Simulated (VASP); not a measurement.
# Ta2Te7 (a cell with a defect) in VASP: further runs

The runs below take Ta2Te7 (a cell with a defect) through single point, with PBE.

Program: VASP 6.6.1. These are calculated values, not measurements. Logs are shortened: lines on timing, memory, paths and dates and some standing lists are left out, and cuts for length are marked.

### 1 The crystal as given

The cell holds a defect, 9 atoms: a = 6.534 Å, b = 6.534 Å, c = 6.830 Å, α = 90.00°, β = 90.00°, γ = 90.00°.

### 2 Single point, PBE

Input file INCAR:

```
SYSTEM = Ta2Te7
ALGO     = Fast           ! electronic algorithm
EDIFF    = 1E-6           ! SCF threshold, eV
ENCUT    = 520            ! plane-wave cutoff, eV
GGA      = PE             ! functional
ISIF     = 2              ! what is computed and relaxed
ISMEAR   = -1             ! smearing method
LASPH    = .True.         ! aspherical terms in the spheres
LCHARG   = .False.        ! write CHGCAR
LREAL    = .False.        ! projectors in reciprocal space
LWAVE    = .False.        ! write WAVECAR
NBANDS   = 42             ! bands
NELM     = 100            ! most SCF steps
PREC     = Accurate       ! precision mode
SIGMA    = 0.05           ! smearing width, eV
```

Input file KPOINTS:

```
k-points
0
Gamma
  2 2 2
  0 0 0
```

Input file POSCAR:

```
Ta2Te7
1.0
    6.5341120000      0.0000000000      0.0000000000
    0.0000000000      6.5341120000      0.0000000000
    0.0000000000      0.0000000000      6.8300220000
Ta Te
2 7
Direct
   -0.0104242168     -0.0119208241      0.2520321311
   -0.0104363072     -0.0119093459      0.7350258901
   -0.0291516276      0.5803460363     -0.0064702573
    0.7050702529      0.1495733468     -0.0064835809
    0.3007637457      0.8705472144     -0.0064674755
    0.8413176879      0.3166482301      0.4935118803
    0.3099097475      0.1613653087      0.4935361848
    0.1460487668      0.6813952684      0.4935357456
    0.6656174550      0.8394381670      0.4935196402
```

Potentials or basis: VASP PAW PBE potentials, release 64 (Ta_pv, Te).

Command:

```bash
cat potpaw_PBE.64/Ta_pv/POTCAR potpaw_PBE.64/Te/POTCAR > POTCAR
mpirun -np 1 vasp_std > vasp.out
```

OUTCAR:

```text
SYSTEM = Ta2Te7
   EDIFF = 1E-6
   ENCUT = 520
   GGA = PE
   ISIF = 2
   ISMEAR = -1
   LASPH = .True.
   LREAL = .False.
   NELM = 100
   PREC = Accurate

 ion  position               nearest neighbor table
   1  0.990  0.988  0.252-   4 2.77   8 2.79   5 2.80   9 2.85   6 2.88   7 2.90   3 3.20   2 3.30
                             2 3.53
   2  0.990  0.988  0.735-   4 2.77   8 2.79   5 2.80   9 2.85   6 2.88   7 2.90   3 3.20   1 3.30
                             1 3.53
   3  0.971  0.580  0.994-   5 2.87   1 3.20   2 3.20   4 3.31   8 3.66   8 3.66
   4  0.705  0.150  0.994-   2 2.77   1 2.77   5 3.21   3 3.31
   5  0.301  0.871  0.994-   1 2.80   2 2.80   3 2.87   4 3.21
   6  0.841  0.317  0.494-   1 2.88   2 2.88   8 3.11   7 3.23   9 3.32   9 3.60   7 3.62
   7  0.310  0.161  0.494-   2 2.90   1 2.90   9 3.13   6 3.23   8 3.31   8 3.56   6 3.62
   8  0.146  0.681  0.494-   1 2.79   2 2.79   6 3.11   9 3.30   7 3.31   9 3.55   7 3.56   3 3.66
                             3 3.66
   9  0.666  0.839  0.494-   1 2.85   2 2.85   7 3.13   8 3.30   6 3.32   8 3.55   6 3.60

  LATTYP: Found a simple tetragonal cell.
 ALAT       =     6.5341120000
 C/A-ratio  =     1.0452869495

  Lattice vectors:

 A1 = (   6.5341120000,   0.0000000000,   0.0000000000)
 A2 = (   0.0000000000,   6.5341120000,   0.0000000000)
 A3 = (   0.0000000000,   0.0000000000,   6.8300220000)

Analysis of symmetry for initial positions (statically):
=====================================================================
 Subroutine PRICEL returns:
 Original cell was already a primitive cell.

 Routine SETGRP: Setting up the symmetry group for a
 simple tetragonal supercell.

 Subroutine GETGRP returns: Found  1 space group operations
 (whereof  1 operations were pure point group operations)
 out of a pool of 16 trial point group operations.

The static configuration has the point symmetry C_1 .

Analysis of symmetry for dynamics (positions and initial velocities):
=====================================================================
 Subroutine PRICEL returns:
 Original cell was already a primitive cell.

 Routine SETGRP: Setting up the symmetry group for a
 simple tetragonal supercell.

 Subroutine GETGRP returns: Found  1 space group operations
 (whereof  1 operations were pure point group operations)
 out of a pool of 16 trial point group operations.

The dynamic configuration has the point symmetry C_1 .

 Subroutine INISYM returns: Found  1 space group operations
 (whereof  1 operations are pure point group operations),
 and found     1 'primitive' translations

----------------------------------------------------------------------------------------

                                     Primitive cell

  volume of cell :     291.6052

  direct lattice vectors                    reciprocal lattice vectors
     6.534112000  0.000000000  0.000000000     0.153042984  0.000000000  0.000000000
     0.000000000  6.534112000  0.000000000     0.000000000  0.153042984  0.000000000
     0.000000000  0.000000000  6.830022000     0.000000000  0.000000000  0.146412413

  length of vectors
     6.534112000  6.534112000  6.830022000     0.153042984  0.153042984  0.146412413

  position of ions in fractional coordinates (direct lattice)
     0.989575783  0.988079176  0.252032131
     0.989563693  0.988090654  0.735025890
     0.970848372  0.580346036  0.993529743
     0.705070253  0.149573347  0.993516419
     0.300763746  0.870547214  0.993532524
     0.841317688  0.316648230  0.493511880
     0.309909748  0.161365309  0.493536185
     0.146048767  0.681395268  0.493535746
     0.665617455  0.839438167  0.493519640

  ion indices of the primitive-cell ions
   primitive index   ion index
                 1           1
                 2           2
                 3           3
                 4           4
                 5           5
                 6           6
                 7           7
                 8           8
                 9           9

----------------------------------------------------------------------------------------

 KPOINTS: k-points

Automatic generation of k-mesh.
 Grid dimensions read from file:
 generate k-points for:    2    2    2

 Generating k-lattice:

  Cartesian coordinates                     Fractional coordinates (reciprocal lattice)
     0.076521492  0.000000000  0.000000000     0.500000000  0.000000000  0.000000000
     0.000000000  0.076521492  0.000000000     0.000000000  0.500000000  0.000000000
     0.000000000  0.000000000  0.073206206     0.000000000  0.000000000  0.500000000

  Length of vectors
     0.076521492  0.076521492  0.073206206

  Shift w.r.t. Gamma in fractional coordinates (k-lattice)
     0.000000000  0.000000000  0.000000000

 Subroutine IBZKPT returns following result:
 ===========================================

 Found      8 irreducible k-points:

 Following reciprocal coordinates:
            Coordinates               Weight
  0.000000  0.000000  0.000000      1.000000
  0.500000  0.000000  0.000000      1.000000
  0.000000  0.500000  0.000000      1.000000
  0.500000  0.500000  0.000000      1.000000
  0.000000  0.000000  0.500000      1.000000
  0.500000  0.000000  0.500000      1.000000
  0.000000  0.500000  0.500000      1.000000
  0.500000  0.500000  0.500000      1.000000
   k-points           NKPTS =      8   k-points in BZ     NKDIM =      8   number of bands    NBANDS=     42
   number of dos      NEDOS =    301   number of ions     NIONS =      9
   total plane-waves  NPLWV = 135000
   dimension x,y,z NGX =    50 NGY =   50 NGZ =   54
   dimension x,y,z NGXF=   100 NGYF=  100 NGZF=  108
   ions per type =               2   7
   NGX,Y,Z   is equivalent  to a cutoff of  12.72, 12.72, 13.14 a.u.
   NGXF,Y,Z  is equivalent  to a cutoff of  25.44, 25.44, 26.29 a.u.
 SYSTEM =  Ta2Te7
   PREC   = accura    normal or accurate (medium, high low for compatibility)
   ISTART =      0    job   : 0-new  1-cont  2-samecut
   ICHARG =      2    charge: 1-file 2-atom 10-const
   ISPIN  =      1    spin polarized calculation?
   LNONCOLLINEAR =      F non collinear calculations
   LSORBIT =      F    spin-orbit coupling
   LASPH  =      T    aspherical Exc in radial PAW
   ENCUT  =  520.0 eV  38.22 Ry    6.18 a.u.  12.15 12.15 12.70*2*pi/ulx,y,z
   NELM   =    100;   NELMIN=  2; NELMDL= -5     # of ELM steps
   EDIFF  = 0.1E-05   stopping-criterion for ELM
   LREAL  =      F    real-space projection
   EDIFFG = 0.1E-04   stopping-criterion for IOM
   NSW    =      0    number of steps for IOM
   IBRION =     -1    ionic relax: 0-MD 1-quasi-New 2-CG
   NFREE  =      0    steps in history (QN), initial steepest desc. (CG)
   ISIF   =      2    stress and relaxation
   ISYM   =      2    0-nonsym 1-usesym 2-fastsym
   POTIM  = 0.5000    time-step for ionic-motion
   TEBEG  =    0.0;   TEEND  =   0.0 temperature during run
   PSTRESS=    0.0 pullay stress
   NELECT =      64.0000    total number of electrons
   NUPDOWN=      -1.0000    fix difference up-down
   EMIN   =  10.00;   EMAX   =-10.00  energy-range for DOS
   EFERMI =   0.00;   METHOD = LEGACY
   ISMEAR =    -1;   SIGMA  =   0.05  broadening in eV -4-tet -1-fermi 0-gaus
   EFERMI_NEDOS =   21; number of points for ismear=-14 and -15
   IALGO  =     68    algorithm
   IMIX   =      4    mixing-type and parameters
     AMIX     =   0.40;   BMIX     =  1.00
     AMIX_MAG =   1.60;   BMIX_MAG =  1.00
  volume/ion in A,a.u.               =      32.40       218.65
  Fermi-wavevector in a.u.,A,eV,Ry     =   0.987498  1.866101 13.267764  0.975153
  Thomas-Fermi vector in A             =   2.118957
   LORBIT       =      0    0 simple, 1 ext, 2 COOP (PROOUT), +10 PAW based schemes
   GGA     = PE    functional components
   LHFCALC =     F    Hartree Fock is set to
   AEXX    =    0.0000 exact exchange contribution
   IVDW    =     0    specifies the selected vdW correction
   LEPSILON=     F    determine dielectric tensor
   LRPA    =     F    only Hartree local field effects (RPA)
 non-spin polarized calculation
 RMM-DIIS sequential band-by-band and
  energy-cutoff  :      520.00
  volume of cell :      291.61
 maximum number of plane-waves:      7916
 NGX is ok and might be reduce to    50
   NGX = 25   NGY = 25   NGZ = 25

 number of electron      63.9999997 magnetization

 Free energy of the ion-electron system (eV)
  ---------------------------------------------------
  ext. energy  EPLUGINS =         0.00000000
  ---------------------------------------------------
  free energy    TOTEN  =       -46.81619386 eV

  energy without entropy =      -46.78436142  energy(sigma->0) =      -46.80027764

 E-fermi :   5.3459     XC(G=0):  -9.0906

 val. band max:        5.3067598979   @ k =   0.0000   0.5000   0.5000
 cond. band min:       5.3871214337   @ k =   0.0000   0.5000   0.0000
 fundamental gap:      0.0803615358
 Fermi energy:         5.3459137729

 k-point     1 :       0.0000    0.0000    0.0000
  band No.  band energies     occupation
      1     -29.8396      2.00000
      2     -29.7341      2.00000
      3     -29.7180      2.00000
      4     -29.6768      2.00000
      5     -29.6454      2.00000
      6     -29.6200      2.00000
[... 34 lines left out ...]
     41       8.3585      0.00000
     42       8.6196      0.00000

 k-point     2 :       0.5000    0.0000    0.0000
  band No.  band energies     occupation
      1     -29.8395      2.00000
      2     -29.7341      2.00000
      3     -29.7180      2.00000
      4     -29.6768      2.00000
      5     -29.6454      2.00000
      6     -29.6200      2.00000
[... 34 lines left out ...]
     41       8.1640      0.00000
     42       8.3185      0.00000

 k-point     3 :       0.0000    0.5000    0.0000
  band No.  band energies     occupation
      1     -29.8395      2.00000
      2     -29.7341      2.00000
      3     -29.7180      2.00000
      4     -29.6768      2.00000
      5     -29.6454      2.00000
      6     -29.6200      2.00000
[... 34 lines left out ...]
     41       8.2698      0.00000
     42       8.3261      0.00000

 k-point     4 :       0.5000    0.5000    0.0000
  band No.  band energies     occupation
      1     -29.8395      2.00000
      2     -29.7341      2.00000
      3     -29.7180      2.00000
      4     -29.6768      2.00000
      5     -29.6454      2.00000
      6     -29.6200      2.00000
[... 34 lines left out ...]
     41       8.2302      0.00000
     42       9.1409      0.00000

 k-point     5 :       0.0000    0.0000    0.5000
  band No.  band energies     occupation
      1     -29.7885      2.00000
      2     -29.7356      2.00000
      3     -29.7287      2.00000
      4     -29.7155      2.00000
      5     -29.6365      2.00000
      6     -29.6301      2.00000
[... 34 lines left out ...]
     41       8.0858      0.00000
     42       8.6787      0.00000

 k-point     6 :       0.5000    0.0000    0.5000
  band No.  band energies     occupation
      1     -29.7885      2.00000
      2     -29.7356      2.00000
      3     -29.7287      2.00000
      4     -29.7155      2.00000
      5     -29.6365      2.00000
      6     -29.6301      2.00000
[... 34 lines left out ...]
     41       7.9178      0.00000
     42       8.1697      0.00000

 k-point     7 :       0.0000    0.5000    0.5000
  band No.  band energies     occupation
      1     -29.7885      2.00000
      2     -29.7357      2.00000
      3     -29.7288      2.00000
      4     -29.7155      2.00000
      5     -29.6365      2.00000
      6     -29.6301      2.00000
[... 34 lines left out ...]
     41       7.7354      0.00000
     42       7.8188      0.00000

 k-point     8 :       0.5000    0.5000    0.5000
  band No.  band energies     occupation
      1     -29.7885      2.00000
      2     -29.7356      2.00000
      3     -29.7288      2.00000
      4     -29.7155      2.00000
      5     -29.6365      2.00000
      6     -29.6301      2.00000
[... 34 lines left out ...]
     41       8.0844      0.00000
     42       8.2449      0.00000

------------------------ aborting loop because EDIFF is reached ----------------------------------------

  FORCE on cell =-STRESS in cart. coord.  units (eV):
  Direction    XX          YY          ZZ          XY          YZ          ZX
  --------------------------------------------------------------------------------------
  -------------------------------------------------------------------------------------
  Total        0.8912304     -1.0604037      0.1192268      1.4710739      0.0007008     -0.0025080
  in kB        4.8967208     -5.8262156      0.6550722      8.0825766      0.0038504     -0.0137799
  external PRESSURE =      -0.0914742 kB  Pullay stress =       0.0000000 kB

 VOLUME and BASIS-vectors are now :
 -----------------------------------------------------------------------------
  energy-cutoff  :      520.00
  volume of cell :      291.61
      direct lattice vectors                 reciprocal lattice vectors
     6.534112000  0.000000000  0.000000000     0.153042984  0.000000000  0.000000000
     0.000000000  6.534112000  0.000000000     0.000000000  0.153042984  0.000000000
     0.000000000  0.000000000  6.830022000     0.000000000  0.000000000  0.146412413

 POSITION                                       TOTAL-FORCE (eV/Angst)
 -----------------------------------------------------------------------------------
      6.46600      6.45622      1.72139        -0.021275     -0.300158     -0.013818
      6.46592      6.45630      5.02024        -0.020562     -0.301014      0.013638
      6.34363      3.79205      6.78583        -0.290062      1.091616     -0.000061
      4.60701      0.97733      6.78574         0.100499      0.030677      0.000556
      1.96522      5.68825      6.78585         0.251247     -0.006584     -0.000405
      5.49726      2.06902      3.37070         0.004144     -0.172776      0.000212
      2.02499      1.05438      3.37086        -0.055054     -0.105096     -0.000262
      0.95430      4.45231      3.37086         0.075757     -0.105883     -0.000146
      4.34922      5.48498      3.37075        -0.044694     -0.130781      0.000286
 -----------------------------------------------------------------------------------
    total drift:                               -0.000016      0.000178      0.000097

  FREE ENERGIE OF THE ION-ELECTRON SYSTEM (eV)
  ---------------------------------------------------
  free  energy   TOTEN  =       -46.8161938586 eV

  energy  without entropy=      -46.7843614190  energy(sigma->0) =      -46.80027764
```

Wall time 2.6 min (1 thread of AMD EPYC 7R43 (Zen 3), shared host); peak memory 0.34 GiB.

Results:

* Free energy: -46.8162 eV
* Pressure: 0.0 GPa
* Largest force: 1.129 eV/Å
* Band gap on the k mesh: none (metal or under the smearing width)

Forces in eV/Å, atoms in the order of the input:
```
Ta  -0.021 -0.300 -0.014
Ta  -0.021 -0.301  0.014
Te  -0.290  1.092  0.000
Te   0.100  0.031  0.001
Te   0.251 -0.007  0.000
Te   0.004 -0.173  0.000
Te  -0.055 -0.105  0.000
Te   0.076 -0.106  0.000
Te  -0.045 -0.131  0.000
```

Levels at points of the mesh, in eV from the Fermi level:
```
           k point  band 28  band 29  band 30  band 31  band 32  band 33  band 34  band 35  band 36  band 37
(0.00, 0.00, 0.00)    -1.49    -1.25    -0.90    -0.70    -0.17     0.66     1.11     1.16     1.40     1.54
(0.50, 0.00, 0.00)    -1.60    -1.16    -0.92    -0.34    -0.08     0.18     0.49     1.14     1.31     1.68
(0.00, 0.50, 0.00)    -1.51    -1.30    -0.95    -0.62    -0.56     0.04     0.56     1.24     1.35     1.63
(0.50, 0.50, 0.00)    -1.70    -1.50    -1.50    -1.25    -0.47    -0.45     1.05     1.30     1.42     1.86
(0.00, 0.00, 0.50)    -1.72    -1.62    -1.03    -0.58    -0.21     0.27     0.74     1.14     1.41     1.56
(0.50, 0.00, 0.50)    -1.65    -1.22    -0.98    -0.40     0.08     0.36     0.40     0.41     1.02     1.66
(0.00, 0.50, 0.50)    -1.67    -1.51    -1.09    -0.70    -0.04     0.33     0.66     0.80     1.35     1.50
(0.50, 0.50, 0.50)    -1.88    -1.71    -1.34    -1.18    -0.91     0.37     0.42     0.95     1.25     1.58
```

Caveat: the k mesh is coarse (spacing up to 0.48 Å⁻¹), so the values aren't converged. The run has no spin-orbit coupling, so splittings on Ta, Te are missing.

### 3 Single point, PBE

Input file INCAR:

```
SYSTEM = Ta2Te7
PREC     = Accurate       ! precision mode
ENCUT    = 520            ! plane-wave cutoff, eV
EDIFF    = 1E-6           ! SCF threshold, eV
ISMEAR   = -1             ! smearing method
SIGMA    = 0.05           ! smearing width, eV
LREAL    = .FALSE.        ! projectors in reciprocal space
LASPH    = .TRUE.         ! aspherical terms in the spheres
NELM     = 100            ! most SCF steps
ALGO     = Normal         ! electronic algorithm
ISIF     = 2              ! what is computed and relaxed
LWAVE    = .FALSE.        ! write WAVECAR
LCHARG   = .FALSE.        ! write CHGCAR
GGA      = PE             ! functional
NBANDS   = 42             ! bands
```

Input file KPOINTS:

```
Automatic mesh
0
G
  2 2 2
  0 0 0
```

Input file POSCAR:

```
Ta2Te7
1.0
    6.5341120000      0.0000000000      0.0000000000
    0.0000000000      6.5341120000      0.0000000000
    0.0000000000      0.0000000000      6.8300220000
Ta Te
2 7
Direct
   -0.0148327730     -0.0119027651      0.2520551178
   -0.0149314857     -0.0117025848      0.7345980730
   -0.0800189835      0.6527321540     -0.0067696707
    0.7052231428      0.1668694996     -0.0063721610
    0.3088341614      0.8791073676     -0.0068663029
    0.8365358598      0.3143724809      0.4933932863
    0.3040296830      0.1568979840      0.4931934333
    0.1412289841      0.6763205161      0.4933765953
    0.6609124545      0.8371272179      0.4934648820
```

Potentials or basis: VASP PAW PBE potentials, release 64 (Ta_pv, Te).

Command:

```bash
cat potpaw_PBE.64/Ta_pv/POTCAR potpaw_PBE.64/Te/POTCAR > POTCAR
mpirun -np 1 vasp_std > vasp.out
```

Wall time 2.7 min (1 thread of AMD EPYC 7R43 (Zen 3), shared host); peak memory 0.33 GiB.

Results (log left out):

```
Free energy            : -47.2563 eV
Pressure               : 0.6 GPa
Largest force          : 0.019 eV/Å
Band gap on the k mesh : none (metal or under the smearing width)
```

Forces in eV/Å, atoms in the order of the input:
```
Ta  -0.001  0.005  0.002
Ta   0.001  0.004  0.001
Te  -0.009 -0.017  0.003
Te  -0.002  0.005 -0.010
Te   0.009 -0.005  0.006
Te  -0.011  0.007 -0.001
Te   0.004  0.016  0.002
Te   0.011 -0.007  0.000
Te  -0.002 -0.009 -0.004
```

Stress tensor (GPa, compression positive):
```
-0.39  0.77  0.02
 0.77  1.52 -0.01
 0.02 -0.01  0.77
```

Levels at points of the mesh, in eV from the Fermi level:
```tsv
k point	band 30	band 31	band 32	band 33	band 34	band 35
(0.00, 0.00, 0.00)	-0.76	-0.55	-0.51	0.64	1.20	1.25
(0.50, 0.00, 0.00)	-0.89	-0.46	-0.43	0.11	0.81	1.23
(0.00, 0.50, 0.00)	-0.89	-0.62	-0.45	-0.07	0.62	1.24
(0.50, 0.50, 0.00)	-1.48	-0.97	-0.50	-0.36	1.02	1.34
(0.00, 0.00, 0.50)	-0.67	-0.57	-0.14	0.35	1.04	1.17
(0.50, 0.00, 0.50)	-0.89	-0.48	0.13	0.43	0.64	0.64
(0.00, 0.50, 0.50)	-1.07	-0.77	0.13	0.39	0.65	0.84
(0.50, 0.50, 0.50)	-1.54	-0.80	-0.74	0.43	0.45	1.16
```

Caveat: the k mesh is coarse (spacing up to 0.48 Å⁻¹), so the values aren't converged. Spin-orbit coupling is left out, which matters for the levels of Ta, Te.
